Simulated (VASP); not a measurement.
# Dy (Im-3m) in VASP: notebook, part 7 of 9

VASP 6.6.1.

## Step 89: Equation of state, PBE, collinear spin, ferromagnetic start, 32.98 Å³/atom

INCAR reads:

```
ADDGRID = False
ALGO = Normal
EDIFF = 1E-6
ENCUT = 400
GGA = PE
ISIF = 2
ISMEAR = 1
ISPIN = 2
LASPH = True
LCHARG = False
LMAXMIX = 6
LORBIT = 11
LREAL = False
LWAVE = False
MAGMOM = 5
NELM = 100
PREC = Accurate
SIGMA = 0.2
```

KPOINTS reads:

```
k-points
0
Gamma
  14 14 14
```

POSCAR reads:

```
Dy
1.0
   -2.0201892002      2.0201892002      2.0201892002
    2.0201892002     -2.0201892002      2.0201892002
    2.0201892002      2.0201892002     -2.0201892002
Dy
1
Direct
    0.0000000000      0.0000000000      0.0000000000
```

Started as:

```sh
> cat potpaw_PBE.64/Dy/POTCAR > POTCAR
> mpirun -np 1 vasp_std > vasp.out
```

Wall time 1.7 min (1 thread of Intel Xeon Platinum 8488C (Sapphire Rapids), shared host); peak memory 0.21 GiB.

The run converged, but some of its settings lie outside the range that counts as converged, so its numbers aren't taken as properties of the crystal.

What came out:

```
Free energy                                           : -7.9064 eV
Pressure                                              : 0.0 GPa
Band gap on the k mesh                                : none (metal or under the smearing width)
Net moment                                            : 4.46 μB per cell
Site moments                                          : Dy +4.44 μB
Valence electrons inside the program's atomic spheres : Dy 17.77
```

Caveat: the cutoff is under 1.25 times the usual one of these potentials, so pressure, stress and relaxed cells hold a basis-set (Pulay) error; the magnetic or orbital state may not be the lowest; spin-orbit coupling is left out, which moves the levels of the heavy elements.

## Step 90: Equation of state, PBE, collinear spin, ferromagnetic start, 31.06 Å³/atom

INCAR, as its differences from that of step 89:

```diff
@@ -6,3 +6,3 @@
 ISIF = 2
-ISMEAR = 1
+ISMEAR = -1
 ISPIN = 2
```

KPOINTS is that of step 89.

POSCAR reads:

```
Dy
1.0
   -1.9801748864      1.9801748864      1.9801748864
    1.9801748864     -1.9801748864      1.9801748864
    1.9801748864      1.9801748864     -1.9801748864
Dy
1
Direct
    0.0000000000      0.0000000000      0.0000000000
```

Potentials or basis: VASP PAW PBE potentials, release 64 (Dy).

Started as:

```sh
> cat potpaw_PBE.64/Dy/POTCAR > POTCAR
> mpirun -np 1 vasp_std > vasp.out
```

Run time: 79 s. Hardware: 1 thread of Intel Xeon Platinum 8488C (Sapphire Rapids), shared host; peak memory 0.2 GiB.

These settings aren't checked as converged: the numbers below hold their error.

Results:

| Property | Result |
| --- | --- |
| Free energy | -8.1648 eV |
| Pressure | 2.2 GPa |
| Band gap on the k mesh | none (metal or under the smearing width) |
| Net moment | 4.74 μB per cell |
| Site moments | Dy +4.59 μB |
| Valence electrons inside the program's atomic spheres | Dy 17.78 |

Caveat: the cutoff is under 1.25 times the usual one of these potentials, so pressure, stress and relaxed cells hold a basis-set (Pulay) error; the magnetic or orbital state may not be the lowest; spin-orbit coupling is left out, which moves the levels of the heavy elements.

## Step 91: Equation of state, PBE, collinear spin, ferromagnetic start, 32.98 Å³/atom

INCAR is that of step 90.

KPOINTS is that of step 90.

POSCAR reads:

```
Dy
1.0
   -2.0201892002      2.0201892002      2.0201892002
    2.0201892002     -2.0201892002      2.0201892002
    2.0201892002      2.0201892002     -2.0201892002
Dy
1
Direct
    0.0000000000      0.0000000000      0.0000000000
```

Started as:

```sh
> cat potpaw_PBE.64/Dy/POTCAR > POTCAR
> mpirun -np 1 vasp_std > vasp.out
```

Wall time 78 s (1 thread of Intel Xeon Platinum 8488C (Sapphire Rapids), shared host); peak memory 0.21 GiB.

The run converged, but some of its settings lie outside the range that counts as converged, so its numbers aren't taken as properties of the crystal.

What came out:

```
Free energy                                           : -8.1912 eV
Pressure                                              : 0.3 GPa
Band gap on the k mesh                                : none (metal or under the smearing width)
Net moment                                            : 4.75 μB per cell
Site moments                                          : Dy +4.58 μB
Valence electrons inside the program's atomic spheres : Dy 17.75
```

Caveat: the cutoff is under 1.25 times the usual one of these potentials, so pressure, stress and relaxed cells hold a basis-set (Pulay) error; the magnetic or orbital state may not be the lowest; spin-orbit coupling is left out, which moves the levels of the heavy elements.

## Step 92: Equation of state, PBE, collinear spin, ferromagnetic start, 31.06 Å³/atom

INCAR, as its differences from that of step 91:

```diff
@@ -3,6 +3,6 @@
 EDIFF = 1E-6
-ENCUT = 400
+ENCUT = 500
 GGA = PE
 ISIF = 2
-ISMEAR = -1
+ISMEAR = 0
 ISPIN = 2
```

KPOINTS is that of step 91.

POSCAR reads:

```
Dy
1.0
   -1.9801748864      1.9801748864      1.9801748864
    1.9801748864     -1.9801748864      1.9801748864
    1.9801748864      1.9801748864     -1.9801748864
Dy
1
Direct
    0.0000000000      0.0000000000      0.0000000000
```

Started as:

```sh
> cat potpaw_PBE.64/Dy/POTCAR > POTCAR
> mpirun -np 1 vasp_std > vasp.out
```

It took 2.7 min on 1 thread of Intel Xeon Platinum 8488C (Sapphire Rapids), shared host; peak memory 0.25 GiB.

These settings aren't checked as converged: the numbers below hold their error.

Results:

```yaml
Free_energy: -7.9502 eV
Pressure: 2.6 GPa
Band_gap_on_the_k_mesh: none (metal or under the smearing width)
Net_moment: 4.57 μB per cell
Site_moments: Dy +4.49 μB
Valence_electrons_inside_the_program's_atomic_spheres: Dy 17.80
```

Caveat: the magnetic or orbital state may not be the lowest; spin-orbit coupling is left out, which moves the levels of the heavy elements.

## Step 93: Equation of state, PBE, collinear spin, ferromagnetic start, 32.98 Å³/atom

INCAR is that of step 92.

KPOINTS is that of step 92.

POSCAR reads:

```
Dy
1.0
   -2.0201892002      2.0201892002      2.0201892002
    2.0201892002     -2.0201892002      2.0201892002
    2.0201892002      2.0201892002     -2.0201892002
Dy
1
Direct
    0.0000000000      0.0000000000      0.0000000000
```

Potentials or basis: VASP PAW PBE potentials, release 64 (Dy).

Started as:

```sh
> cat potpaw_PBE.64/Dy/POTCAR > POTCAR
> mpirun -np 1 vasp_std > vasp.out
```

Run time: 2.9 min. Hardware: 1 thread of Intel Xeon Platinum 8488C (Sapphire Rapids), shared host; peak memory 0.25 GiB.

These settings aren't checked as converged: the numbers below hold their error.

What came out:

| Property | Result |
| --- | --- |
| Free energy | -7.9724 eV |
| Pressure | 0.7 GPa |
| Band gap on the k mesh | none (metal or under the smearing width) |
| Net moment | 4.57 μB per cell |
| Site moments | Dy +4.48 μB |
| Valence electrons inside the program's atomic spheres | Dy 17.77 |

Caveat: the magnetic or orbital state may not be the lowest; spin-orbit coupling is left out, which moves the levels of the heavy elements.

## Step 94: Equation of state, PBE, collinear spin, ferromagnetic start, 31.06 Å³/atom

INCAR, as its differences from that of step 93:

```diff
@@ -16,3 +16,3 @@
 NELM = 100
-PREC = Accurate
+PREC = Low
 SIGMA = 0.2
```

KPOINTS is that of step 93.

POSCAR reads:

```
Dy
1.0
   -1.9801748864      1.9801748864      1.9801748864
    1.9801748864     -1.9801748864      1.9801748864
    1.9801748864      1.9801748864     -1.9801748864
Dy
1
Direct
    0.0000000000      0.0000000000      0.0000000000
```

Started as:

```sh
> cat potpaw_PBE.64/Dy/POTCAR > POTCAR
> mpirun -np 1 vasp_std > vasp.out
```

Run time: 85 s. Hardware: 1 thread of Intel Xeon Platinum 8488C (Sapphire Rapids), shared host; peak memory 0.18 GiB.

The run converged, but some of its settings lie outside the range that counts as converged, so its numbers aren't taken as properties of the crystal.

What came out:

```
Free energy                                           : -7.9519 eV
Pressure                                              : 2.6 GPa
Band gap on the k mesh                                : none (metal or under the smearing width)
Net moment                                            : 4.57 μB per cell
Site moments                                          : Dy +4.49 μB
Valence electrons inside the program's atomic spheres : Dy 17.80
```

Caveat: the magnetic or orbital state may not be the lowest; spin-orbit coupling is left out, which moves the levels of the heavy elements.

## Step 95: Equation of state, PBE, collinear spin, ferromagnetic start, 32.98 Å³/atom

INCAR is that of step 94.

KPOINTS is that of step 94.

POSCAR reads:

```
Dy
1.0
   -2.0201892002      2.0201892002      2.0201892002
    2.0201892002     -2.0201892002      2.0201892002
    2.0201892002      2.0201892002     -2.0201892002
Dy
1
Direct
    0.0000000000      0.0000000000      0.0000000000
```

Started as:

```sh
> cat potpaw_PBE.64/Dy/POTCAR > POTCAR
> mpirun -np 1 vasp_std > vasp.out
```

Run time: 93 s. Hardware: 1 thread of Intel Xeon Platinum 8488C (Sapphire Rapids), shared host; peak memory 0.19 GiB.

These settings aren't checked as converged: the numbers below hold their error.

Results:

* Free energy: -7.9726 eV
* Pressure: 0.7 GPa
* Band gap on the k mesh: none (metal or under the smearing width)
* Net moment: 4.57 μB per cell
* Site moments: Dy +4.48 μB
* Valence electrons inside the program's atomic spheres: Dy 17.77

Caveat: the magnetic or orbital state may not be the lowest; spin-orbit coupling is left out, which moves the levels of the heavy elements.

## Step 96: Equation of state, PBE, collinear spin, ferromagnetic start, 31.06 Å³/atom

INCAR, as its differences from that of step 95:

```diff
@@ -16,3 +16,3 @@
 NELM = 100
-PREC = Low
+PREC = Normal
 SIGMA = 0.2
```

KPOINTS is that of step 95.

POSCAR reads:

```
Dy
1.0
   -1.9801748864      1.9801748864      1.9801748864
    1.9801748864     -1.9801748864      1.9801748864
    1.9801748864      1.9801748864     -1.9801748864
Dy
1
Direct
    0.0000000000      0.0000000000      0.0000000000
```

Potentials or basis: VASP PAW PBE potentials, release 64 (Dy).

Started as:

```sh
> cat potpaw_PBE.64/Dy/POTCAR > POTCAR
> mpirun -np 1 vasp_std > vasp.out
```

Wall time 84 s (1 thread of Intel Xeon Platinum 8488C (Sapphire Rapids), shared host); peak memory 0.21 GiB.

These settings aren't checked as converged: the numbers below hold their error.

What came out:

```
Free energy                                           : -7.9503 eV
Pressure                                              : 2.6 GPa
Band gap on the k mesh                                : none (metal or under the smearing width)
Net moment                                            : 4.57 μB per cell
Site moments                                          : Dy +4.49 μB
Valence electrons inside the program's atomic spheres : Dy 17.80
```

Caveat: the magnetic or orbital state may not be the lowest; spin-orbit coupling is left out, which moves the levels of the heavy elements.

## Step 97: Equation of state, PBE, collinear spin, ferromagnetic start, 32.98 Å³/atom

INCAR is that of step 96.

KPOINTS is that of step 96.

POSCAR reads:

```
Dy
1.0
   -2.0201892002      2.0201892002      2.0201892002
    2.0201892002     -2.0201892002      2.0201892002
    2.0201892002      2.0201892002     -2.0201892002
Dy
1
Direct
    0.0000000000      0.0000000000      0.0000000000
```

Started as:

```sh
> cat potpaw_PBE.64/Dy/POTCAR > POTCAR
> mpirun -np 1 vasp_std > vasp.out
```

Wall time 92 s (1 thread of Intel Xeon Platinum 8488C (Sapphire Rapids), shared host); peak memory 0.22 GiB.

The run converged, but some of its settings lie outside the range that counts as converged, so its numbers aren't taken as properties of the crystal.

Results:

| Property | Result |
| --- | --- |
| Free energy | -7.9724 eV |
| Pressure | 0.8 GPa |
| Band gap on the k mesh | none (metal or under the smearing width) |
| Net moment | 4.57 μB per cell |
| Site moments | Dy +4.48 μB |
| Valence electrons inside the program's atomic spheres | Dy 17.77 |

Caveat: the magnetic or orbital state may not be the lowest; spin-orbit coupling is left out, which moves the levels of the heavy elements.

## Step 98: Equation of state, PBE, collinear spin, ferromagnetic start, 31.06 Å³/atom

INCAR, as its differences from that of step 97:

```diff
@@ -12,3 +12,3 @@
 LORBIT = 11
-LREAL = False
+LREAL = Auto
 LWAVE = False
@@ -16,3 +16,3 @@
 NELM = 100
-PREC = Normal
+PREC = Accurate
 SIGMA = 0.2
```

KPOINTS is that of step 97.

POSCAR reads:

```
Dy
1.0
   -1.9801748864      1.9801748864      1.9801748864
    1.9801748864     -1.9801748864      1.9801748864
    1.9801748864      1.9801748864     -1.9801748864
Dy
1
Direct
    0.0000000000      0.0000000000      0.0000000000
```

Started as:

```sh
> cat potpaw_PBE.64/Dy/POTCAR > POTCAR
> mpirun -np 1 vasp_std > vasp.out
```

Run time: 8.3 min. Hardware: 1 thread of Intel Xeon Platinum 8488C (Sapphire Rapids), shared host; peak memory 0.22 GiB.

The run converged, but some of its settings lie outside the range that counts as converged, so its numbers aren't taken as properties of the crystal.

What came out:

```yaml
Free_energy: -7.9501 eV
Pressure: 2.7 GPa
Band_gap_on_the_k_mesh: none (metal or under the smearing width)
Net_moment: 4.57 μB per cell
Site_moments: Dy +4.49 μB
Valence_electrons_inside_the_program's_atomic_spheres: Dy 17.80
```

Caveat: the magnetic or orbital state may not be the lowest; spin-orbit coupling is left out, which moves the levels of the heavy elements.

## Step 99: Equation of state, PBE, collinear spin, ferromagnetic start, 32.98 Å³/atom

INCAR is that of step 98.

KPOINTS is that of step 98.

POSCAR reads:

```
Dy
1.0
   -2.0201892002      2.0201892002      2.0201892002
    2.0201892002     -2.0201892002      2.0201892002
    2.0201892002      2.0201892002     -2.0201892002
Dy
1
Direct
    0.0000000000      0.0000000000      0.0000000000
```

Potentials or basis: VASP PAW PBE potentials, release 64 (Dy).

Started as:

```sh
> cat potpaw_PBE.64/Dy/POTCAR > POTCAR
> mpirun -np 1 vasp_std > vasp.out
```

Wall time 7.7 min (1 thread of Intel Xeon Platinum 8488C (Sapphire Rapids), shared host); peak memory 0.23 GiB.

These settings aren't checked as converged: the numbers below hold their error.

Results:

```yaml
Free_energy: -7.9723 eV
Pressure: 0.5 GPa
Band_gap_on_the_k_mesh: none (metal or under the smearing width)
Net_moment: 4.57 μB per cell
Site_moments: Dy +4.48 μB
Valence_electrons_inside_the_program's_atomic_spheres: Dy 17.77
```

Caveat: the magnetic or orbital state may not be the lowest; spin-orbit coupling is left out, which moves the levels of the heavy elements.

## Step 100: Equation of state, PBE, collinear spin, ferromagnetic start, 31.06 Å³/atom

INCAR, as its differences from that of step 99:

```diff
@@ -2,3 +2,3 @@
 ALGO = Normal
-EDIFF = 1E-6
+EDIFF = 1E-4
 ENCUT = 500
@@ -12,3 +12,3 @@
 LORBIT = 11
-LREAL = Auto
+LREAL = False
 LWAVE = False
```

KPOINTS is that of step 99.

POSCAR reads:

```
Dy
1.0
   -1.9801748864      1.9801748864      1.9801748864
    1.9801748864     -1.9801748864      1.9801748864
    1.9801748864      1.9801748864     -1.9801748864
Dy
1
Direct
    0.0000000000      0.0000000000      0.0000000000
```

Started as:

```sh
> cat potpaw_PBE.64/Dy/POTCAR > POTCAR
> mpirun -np 1 vasp_std > vasp.out
```

It took 2.1 min on 1 thread of Intel Xeon Platinum 8488C (Sapphire Rapids), shared host; peak memory 0.24 GiB.

These settings aren't checked as converged: the numbers below hold their error.

Results:

```
Free energy                                           : -7.9503 eV
Pressure                                              : 3.7 GPa
Band gap on the k mesh                                : none (metal or under the smearing width)
Net moment                                            : 4.57 μB per cell
Site moments                                          : Dy +4.51 μB
Valence electrons inside the program's atomic spheres : Dy 17.80
```

Caveat: the magnetic or orbital state may not be the lowest; spin-orbit coupling is left out, which moves the levels of the heavy elements.

## Step 101: Equation of state, PBE, collinear spin, ferromagnetic start, 32.98 Å³/atom

INCAR is that of step 100.

KPOINTS is that of step 100.

POSCAR reads:

```
Dy
1.0
   -2.0201892002      2.0201892002      2.0201892002
    2.0201892002     -2.0201892002      2.0201892002
    2.0201892002      2.0201892002     -2.0201892002
Dy
1
Direct
    0.0000000000      0.0000000000      0.0000000000
```

Started as:

```sh
> cat potpaw_PBE.64/Dy/POTCAR > POTCAR
> mpirun -np 1 vasp_std > vasp.out
```

Run time: 2.3 min. Hardware: 1 thread of Intel Xeon Platinum 8488C (Sapphire Rapids), shared host; peak memory 0.26 GiB.

The run converged, but some of its settings lie outside the range that counts as converged, so its numbers aren't taken as properties of the crystal.

Results:

```
Free energy                                           : -7.9725 eV
Pressure                                              : 1.9 GPa
Band gap on the k mesh                                : none (metal or under the smearing width)
Net moment                                            : 4.56 μB per cell
Site moments                                          : Dy +4.49 μB
Valence electrons inside the program's atomic spheres : Dy 17.77
```

Caveat: the magnetic or orbital state may not be the lowest; spin-orbit coupling is left out, which moves the levels of the heavy elements.

## Step 102: Equation of state, PBE, collinear spin, ferromagnetic start, 31.06 Å³/atom

INCAR, as its differences from that of step 101:

```diff
@@ -2,3 +2,3 @@
 ALGO = Normal
-EDIFF = 1E-4
+EDIFF = 1E-6
 ENCUT = 500
@@ -17,2 +17,2 @@
 PREC = Accurate
-SIGMA = 0.2
+SIGMA = 0.1
```

KPOINTS is that of step 101.

POSCAR reads:

```
Dy
1.0
   -1.9801748864      1.9801748864      1.9801748864
    1.9801748864     -1.9801748864      1.9801748864
    1.9801748864      1.9801748864     -1.9801748864
Dy
1
Direct
    0.0000000000      0.0000000000      0.0000000000
```

Potentials or basis: VASP PAW PBE potentials, release 64 (Dy).

Started as:

```sh
> cat potpaw_PBE.64/Dy/POTCAR > POTCAR
> mpirun -np 1 vasp_std > vasp.out
```

It took 3.4 min on 1 thread of Intel Xeon Platinum 8488C (Sapphire Rapids), shared host; peak memory 0.25 GiB.

These settings aren't checked as converged: the numbers below hold their error.

What came out:

| Quantity | Value |
| --- | --- |
| Free energy | -7.9165 eV |
| Pressure | 2.6 GPa |
| Band gap on the k mesh | none (metal or under the smearing width) |
| Net moment | 4.47 μB per cell |
| Site moments | Dy +4.44 μB |
| Valence electrons inside the program's atomic spheres | Dy 17.81 |

Caveat: the magnetic or orbital state may not be the lowest; spin-orbit coupling is left out, which moves the levels of the heavy elements.

## Step 103: Equation of state, PBE, collinear spin, ferromagnetic start, 32.98 Å³/atom

INCAR is that of step 102.

KPOINTS is that of step 102.

POSCAR reads:

```
Dy
1.0
   -2.0201892002      2.0201892002      2.0201892002
    2.0201892002     -2.0201892002      2.0201892002
    2.0201892002      2.0201892002     -2.0201892002
Dy
1
Direct
    0.0000000000      0.0000000000      0.0000000000
```

Started as:

```sh
> cat potpaw_PBE.64/Dy/POTCAR > POTCAR
> mpirun -np 1 vasp_std > vasp.out
```

Run time: 3.1 min. Hardware: 1 thread of Intel Xeon Platinum 8488C (Sapphire Rapids), shared host; peak memory 0.26 GiB.

These settings aren't checked as converged: the numbers below hold their error.

What came out:

- Free energy: -7.9375 eV
- Pressure: 0.9 GPa
- Band gap on the k mesh: none (metal or under the smearing width)
- Net moment: 4.46 μB per cell
- Site moments: Dy +4.43 μB
- Valence electrons inside the program's atomic spheres: Dy 17.78

Caveat: the magnetic or orbital state may not be the lowest; spin-orbit coupling is left out, which moves the levels of the heavy elements.

## Step 104: Equation of state, PBE, collinear spin, ferromagnetic start, 31.06 Å³/atom

INCAR, as its differences from that of step 103:

```diff
@@ -3,3 +3,3 @@
 EDIFF = 1E-6
-ENCUT = 500
+ENCUT = 400
 GGA = PE
@@ -17,2 +17,2 @@
 PREC = Accurate
-SIGMA = 0.1
+SIGMA = 0.2
```

KPOINTS reads:

```
k-points
0
Gamma
  17 17 17
```

POSCAR reads:

```
Dy
1.0
   -1.9801748864      1.9801748864      1.9801748864
    1.9801748864     -1.9801748864      1.9801748864
    1.9801748864      1.9801748864     -1.9801748864
Dy
1
Direct
    0.0000000000      0.0000000000      0.0000000000
```

Started as:

```sh
> cat potpaw_PBE.64/Dy/POTCAR > POTCAR
> mpirun -np 1 vasp_std > vasp.out
```

It took 2.2 min on 1 thread of Intel Xeon Platinum 8488C (Sapphire Rapids), shared host; peak memory 0.23 GiB.

The run converged, but some of its settings lie outside the range that counts as converged, so its numbers aren't taken as properties of the crystal.

What came out:

```yaml
Free_energy: -7.9332 eV
Pressure: 1.5 GPa
Band_gap_on_the_k_mesh: none (metal or under the smearing width)
Net_moment: 4.57 μB per cell
Site_moments: Dy +4.49 μB
Valence_electrons_inside_the_program's_atomic_spheres: Dy 17.80
```

Caveat: the cutoff is under 1.25 times the usual one of these potentials, so pressure, stress and relaxed cells hold a basis-set (Pulay) error; the magnetic or orbital state may not be the lowest; spin-orbit coupling is left out, which moves the levels of the heavy elements.

(Part 7 of 9 ends here.)
